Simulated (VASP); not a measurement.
# Fe3W (Pm-3m) in VASP: a series of runs

The runs below take Fe3W through single point, with PBEsol.

Program: VASP 6.6.1. These are calculated values, not measurements. Logs are shortened: lines on timing, memory, paths and dates and some standing lists are left out, and cuts for length are marked.

### Step 1. The cell of the first run

Symmetry: Pm-3m, No. 221, cubic system. The conventional cell has a = 3.634 Å, b = 3.634 Å, c = 3.634 Å, α = 90.00°, β = 90.00°, γ = 90.00°. Within 3.4 Å of Fe (site symmetry 4/mmm) lie 8 Fe at 2.57 Å and 4 W at 2.57 Å. Within 3.4 Å of W (site symmetry m-3m) lie 12 Fe at 2.57 Å.

### Step 2. Single point, PBEsol, collinear spin, ferrimagnetic start

INCAR reads:

```
SYSTEM = Fe3W
PREC = Accurate ; ENCUT = 520
EDIFF = 1E-6 ; ISMEAR = -1
SIGMA = 0.05 ; LREAL = .FALSE.
LASPH = .TRUE. ; NELM = 150
ALGO = Normal ; ISIF = 2
LWAVE = .FALSE. ; LCHARG = .FALSE.
ISPIN = 2 ; MAGMOM = 0.688 0.688 0.688 -0.214
LORBIT = 11 ; NUPDOWN = 1.85
LMAXMIX = 4 ; GGA = PS
NBANDS = 31
```

KPOINTS reads:

```
Automatic mesh
0
G
  8 8 8
  0 0 0
```

POSCAR reads:

```
Fe3W
1.0
    3.6335815567      0.0000000000      0.0000000000
    0.0000000000      3.6335815567      0.0000000000
    0.0000000000      0.0000000000      3.6335815567
Fe W
3 1
Direct
    0.0000000000      0.5000000000      0.5000000000
    0.5000000000      0.0000000000      0.5000000000
    0.5000000000      0.5000000000      0.0000000000
    0.0000000000      0.0000000000      0.0000000000
```

Potentials or basis: VASP PAW PBE potentials, release 64 (Fe, W_sv).

Started as:

```sh
$ cat potpaw_PBE.64/Fe/POTCAR potpaw_PBE.64/W_sv/POTCAR > POTCAR
$ mpirun -np 1 vasp_std > vasp.out
```

OUTCAR:

```text
SYSTEM = Fe3W
   PREC = Accurate
   ENCUT = 520
   EDIFF = 1E-6
   ISMEAR = -1
   LREAL = .FALSE.
   LASPH = .TRUE.
   NELM = 150
   ISIF = 2
   ISPIN = 2
   LORBIT = 11
   NUPDOWN = 1.85
   GGA = PS

 ion  position               nearest neighbor table
   1  0.000  0.500  0.500-   2 2.57   3 2.57   4 2.57   3 2.57   4 2.57   2 2.57   4 2.57   4 2.57
                             2 2.57   3 2.57   3 2.57   2 2.57
   2  0.500  0.000  0.500-   1 2.57   3 2.57   4 2.57   3 2.57   4 2.57   1 2.57   3 2.57   3 2.57
                             1 2.57   4 2.57   4 2.57   1 2.57
   3  0.500  0.500  0.000-   1 2.57   2 2.57   4 2.57   1 2.57   2 2.57   2 2.57   4 2.57   2 2.57
                             1 2.57   4 2.57   1 2.57   4 2.57
   4  0.000  0.000  0.000-   1 2.57   2 2.57   3 2.57   1 2.57   2 2.57   1 2.57   3 2.57   1 2.57
                             2 2.57   3 2.57   2 2.57   3 2.57

  LATTYP: Found a simple cubic cell.
 ALAT       =     3.6335815567

  Lattice vectors:

 A1 = (   3.6335815567,   0.0000000000,   0.0000000000)
 A2 = (   0.0000000000,   3.6335815567,   0.0000000000)
 A3 = (   0.0000000000,   0.0000000000,   3.6335815567)

Analysis of symmetry for initial positions (statically):
=====================================================================
 Subroutine PRICEL returns:
 Original cell was already a primitive cell.

 Routine SETGRP: Setting up the symmetry group for a
 simple cubic supercell.

 Subroutine GETGRP returns: Found 48 space group operations
 (whereof 48 operations were pure point group operations)
 out of a pool of 48 trial point group operations.

The static configuration has the point symmetry O_h .

Analysis of symmetry for dynamics (positions and initial velocities):
=====================================================================
 Subroutine PRICEL returns:
 Original cell was already a primitive cell.

 Routine SETGRP: Setting up the symmetry group for a
 simple cubic supercell.

 Subroutine GETGRP returns: Found 48 space group operations
 (whereof 48 operations were pure point group operations)
 out of a pool of 48 trial point group operations.

The dynamic configuration has the point symmetry O_h .

Analysis of structural, dynamic, and magnetic symmetry:
=====================================================================
 Subroutine PRICEL returns:
 Original cell was already a primitive cell.

 Routine SETGRP: Setting up the symmetry group for a
 simple cubic supercell.

 Subroutine GETGRP returns: Found 48 space group operations
 (whereof 48 operations were pure point group operations)
 out of a pool of 48 trial point group operations.

The overall configuration has the point symmetry O_h .

 Subroutine INISYM returns: Found 48 space group operations
 (whereof 48 operations are pure point group operations),
 and found     1 'primitive' translations

----------------------------------------------------------------------------------------

                                     Primitive cell

  volume of cell :      47.9739

  direct lattice vectors                    reciprocal lattice vectors
     3.633581557  0.000000000  0.000000000     0.275210556  0.000000000  0.000000000
     0.000000000  3.633581557  0.000000000     0.000000000  0.275210556  0.000000000
     0.000000000  0.000000000  3.633581557     0.000000000  0.000000000  0.275210556

  length of vectors
     3.633581557  3.633581557  3.633581557     0.275210556  0.275210556  0.275210556

  position of ions in fractional coordinates (direct lattice)
     0.000000000  0.500000000  0.500000000
     0.500000000  0.000000000  0.500000000
     0.500000000  0.500000000  0.000000000
     0.000000000  0.000000000  0.000000000

  ion indices of the primitive-cell ions
   primitive index   ion index
                 1           1
                 2           2
                 3           3
                 4           4

----------------------------------------------------------------------------------------

 KPOINTS: Automatic mesh

Automatic generation of k-mesh.
 Grid dimensions read from file:
 generate k-points for:    8    8    8

 Generating k-lattice:

  Cartesian coordinates                     Fractional coordinates (reciprocal lattice)
     0.034401319  0.000000000  0.000000000     0.125000000  0.000000000  0.000000000
     0.000000000  0.034401319  0.000000000     0.000000000  0.125000000  0.000000000
     0.000000000  0.000000000  0.034401319     0.000000000  0.000000000  0.125000000

  Length of vectors
     0.034401319  0.034401319  0.034401319

  Shift w.r.t. Gamma in fractional coordinates (k-lattice)
     0.000000000  0.000000000  0.000000000

 Subroutine IBZKPT returns following result:
 ===========================================

 Found     35 irreducible k-points:

 Following reciprocal coordinates:
            Coordinates               Weight
  0.000000  0.000000  0.000000      1.000000
  0.125000  0.000000  0.000000      6.000000
  0.250000  0.000000  0.000000      6.000000
  0.375000  0.000000  0.000000      6.000000
  0.500000  0.000000  0.000000      3.000000
  0.125000  0.125000  0.000000     12.000000
[... 16 lines left out ...]
  0.375000  0.375000  0.125000     24.000000
  0.500000  0.375000  0.125000     24.000000
 [... further k-points ...]
   k-points           NKPTS =     35   k-points in BZ     NKDIM =     35   number of bands    NBANDS=     31
   number of dos      NEDOS =    301   number of ions     NIONS =      4
   total plane-waves  NPLWV =  21952
   dimension x,y,z NGX =    28 NGY =   28 NGZ =   28
   dimension x,y,z NGXF=    56 NGYF=   56 NGZF=   56
   ions per type =               3   1
   NGX,Y,Z   is equivalent  to a cutoff of  12.81, 12.81, 12.81 a.u.
   NGXF,Y,Z  is equivalent  to a cutoff of  25.62, 25.62, 25.62 a.u.
 SYSTEM =  Fe3W
   PREC   = accura    normal or accurate (medium, high low for compatibility)
   ISTART =      0    job   : 0-new  1-cont  2-samecut
   ICHARG =      2    charge: 1-file 2-atom 10-const
   ISPIN  =      2    spin polarized calculation?
   LNONCOLLINEAR =      F non collinear calculations
   LSORBIT =      F    spin-orbit coupling
   LASPH  =      T    aspherical Exc in radial PAW
   ENCUT  =  520.0 eV  38.22 Ry    6.18 a.u.   6.76  6.76  6.76*2*pi/ulx,y,z
   NELM   =    150;   NELMIN=  2; NELMDL= -5     # of ELM steps
   EDIFF  = 0.1E-05   stopping-criterion for ELM
   LREAL  =      F    real-space projection
   EDIFFG = 0.1E-04   stopping-criterion for IOM
   NSW    =      0    number of steps for IOM
   IBRION =     -1    ionic relax: 0-MD 1-quasi-New 2-CG
   NFREE  =      0    steps in history (QN), initial steepest desc. (CG)
   ISIF   =      2    stress and relaxation
   ISYM   =      2    0-nonsym 1-usesym 2-fastsym
   POTIM  = 0.5000    time-step for ionic-motion
   TEBEG  =    0.0;   TEEND  =   0.0 temperature during run
   PSTRESS=    0.0 pullay stress
   NELECT =      38.0000    total number of electrons
   NUPDOWN=       1.8500    fix difference up-down
   EMIN   =  10.00;   EMAX   =-10.00  energy-range for DOS
   EFERMI =   0.00;   METHOD = LEGACY
   ISMEAR =    -1;   SIGMA  =   0.05  broadening in eV -4-tet -1-fermi 0-gaus
   EFERMI_NEDOS =   21; number of points for ismear=-14 and -15
   IALGO  =     38    algorithm
   IMIX   =      4    mixing-type and parameters
     AMIX     =   0.40;   BMIX     =  1.00
     AMIX_MAG =   1.60;   BMIX_MAG =  1.00
  volume/ion in A,a.u.               =      11.99        80.94
  Fermi-wavevector in a.u.,A,eV,Ry     =   1.514727  2.862420 31.217190  2.294399
  Thomas-Fermi vector in A             =   2.624346
   LORBIT       =     11    0 simple, 1 ext, 2 COOP (PROOUT), +10 PAW based schemes
   GGA     = PS    functional components
   LHFCALC =     F    Hartree Fock is set to
   AEXX    =    0.0000 exact exchange contribution
   IVDW    =     0    specifies the selected vdW correction
   LEPSILON=     F    determine dielectric tensor
   LRPA    =     F    only Hartree local field effects (RPA)
 spin polarized calculation
  energy-cutoff  :      520.00
  volume of cell :       47.97
 maximum number of plane-waves:      1328
 NGX is ok and might be reduce to    28
   NGX = 13   NGY = 13   NGZ = 13

 number of electron      37.9999991 magnetization       1.8499995

 Free energy of the ion-electron system (eV)
  ---------------------------------------------------
  ext. energy  EPLUGINS =         0.00000000
  ---------------------------------------------------
  free energy    TOTEN  =       -40.48497984 eV

  energy without entropy =      -40.44609998  energy(sigma->0) =      -40.46553991

 E-fermi :   7.7355     XC(G=0): -13.6835

 val. band max:        7.7320507887   @ k =   0.3750   0.3750   0.0000
 cond. band min:       7.7392578053   @ k =   0.5000   0.5000   0.0000
 fundamental gap:      0.0072070165
 Fermi energy:         7.6844557662

 spin component 1

 k-point     1 :       0.0000    0.0000    0.0000
  band No.  band energies     occupation
      1     -66.2182      1.00000
      2     -30.3910      1.00000
      3     -30.3910      1.00000
      4     -30.3910      1.00000
      5      -1.1418      1.00000
      6       2.2040      1.00000
[... 805 lines left out ...]
     30      18.6257      0.00000
     31      19.7582      0.00000

 [... further k-points ...]

 spin component 2

 k-point     1 :       0.0000    0.0000    0.0000
  band No.  band energies     occupation
      1     -66.3348      1.00000
      2     -30.5463      1.00000
      3     -30.5463      1.00000
      4     -30.5463      1.00000
      5      -1.1146      1.00000
      6       2.4307      1.00000
[... 805 lines left out ...]
     30      18.7643      0.00000
     31      19.9699      0.00000

 [... further k-points ...]

------------------------ aborting loop because EDIFF is reached ----------------------------------------

  FORCE on cell =-STRESS in cart. coord.  units (eV):
  Direction    XX          YY          ZZ          XY          YZ          ZX
  --------------------------------------------------------------------------------------
  -------------------------------------------------------------------------------------
  Total       -4.2560897     -4.2560897     -4.2560897      0.0000000      0.0000000      0.0000000
  in kB     -142.1400994   -142.1400994   -142.1400994      0.0000000      0.0000000      0.0000000
  external PRESSURE =    -142.1400994 kB  Pullay stress =       0.0000000 kB

 VOLUME and BASIS-vectors are now :
 -----------------------------------------------------------------------------
  energy-cutoff  :      520.00
  volume of cell :       47.97
      direct lattice vectors                 reciprocal lattice vectors
     3.633581557  0.000000000  0.000000000     0.275210556  0.000000000  0.000000000
     0.000000000  3.633581557  0.000000000     0.000000000  0.275210556  0.000000000
     0.000000000  0.000000000  3.633581557     0.000000000  0.000000000  0.275210556

 POSITION                                       TOTAL-FORCE (eV/Angst)
 -----------------------------------------------------------------------------------
      0.00000      1.81679      1.81679         0.000000      0.000000      0.000000
      1.81679      0.00000      1.81679         0.000000      0.000000      0.000000
      1.81679      1.81679      0.00000         0.000000      0.000000      0.000000
      0.00000      0.00000      0.00000         0.000000      0.000000      0.000000
 -----------------------------------------------------------------------------------
    total drift:                               -0.000000      0.000000      0.000000

  FREE ENERGIE OF THE ION-ELECTRON SYSTEM (eV)
  ---------------------------------------------------
  free  energy   TOTEN  =       -40.4849798356 eV

  energy  without entropy=      -40.4460999780  energy(sigma->0) =      -40.46553991

 total charge

# of ion       s       p       d       tot
------------------------------------------
    1        0.508   0.595   6.325   7.428
    2        0.508   0.595   6.325   7.428
    3        0.508   0.595   6.325   7.428
    4        2.446   6.327   3.294  12.066
--------------------------------------------------
tot          3.971   8.111  22.269  34.352

 magnetization (x)

# of ion       s       p       d       tot
------------------------------------------
    1       -0.000  -0.005   0.716   0.710
    2       -0.000  -0.005   0.716   0.710
    3       -0.000  -0.005   0.716   0.710
    4       -0.010  -0.018  -0.247  -0.275
--------------------------------------------------
tot         -0.010  -0.034   1.900   1.857
```

Run time: 51 s. Hardware: 1 thread of Intel Xeon 6975P-C (Granite Rapids), shared host; peak memory 0.22 GiB.

What came out:

| Quantity | Value |
| --- | --- |
| Free energy | -40.4850 eV |
| Pressure | -14.2 GPa |
| Net moment | 1.85 μB per cell |
| Site moments | Fe +0.71; W -0.28 μB |
| Valence electrons inside the program's atomic spheres | Fe 7.43; W 12.07 |

Caveat: the PAW data sets were made with another functional, which shifts forces and pressure a little; spin-orbit coupling is left out, which moves the levels of the heavy elements; the total moment is fixed, so each spin has its own Fermi level.

### Step 3. Single point, PBEsol, collinear spin, ferrimagnetic start

INCAR reads:

```
ALGO = Normal
EDIFF = 1E-7
ENCUT = 520
GGA = PS
ISIF = 2
ISMEAR = -1
ISPIN = 2
LASPH = T
LCHARG = F
LMAXMIX = 4
LORBIT = 11
LREAL = F
LWAVE = F
MAGMOM = 0.84 0.84 0.84 -0.26
NBANDS = 31
NELM = 150
NUPDOWN = 2.26
PREC = Accurate
SIGMA = 0.05
```

KPOINTS reads:

```
k-points
0
Gamma
  8 8 8
```

POSCAR is that of step 2.

Potentials or basis: VASP PAW PBE potentials, release 64 (Fe, W_sv).

Started as:

```sh
$ cat potpaw_PBE.64/Fe/POTCAR potpaw_PBE.64/W_sv/POTCAR > POTCAR
$ mpirun -np 1 vasp_std > vasp.out
```

Run time: 46 s. Hardware: 1 thread of Intel Xeon 6975P-C (Granite Rapids), shared host; peak memory 0.22 GiB.

Results (log left out):

* Free energy: -40.4861 eV
* Pressure: -13.1 GPa
* Net moment: 2.26 μB per cell
* Site moments: Fe +0.86; W -0.33 μB
* Valence electrons inside the program's atomic spheres: Fe 7.43; W 12.07

Caveat: the PAW data sets were made with another functional, which shifts forces and pressure a little; spin-orbit coupling is left out, which moves the levels of the heavy elements; the total moment is fixed, so each spin has its own Fermi level.
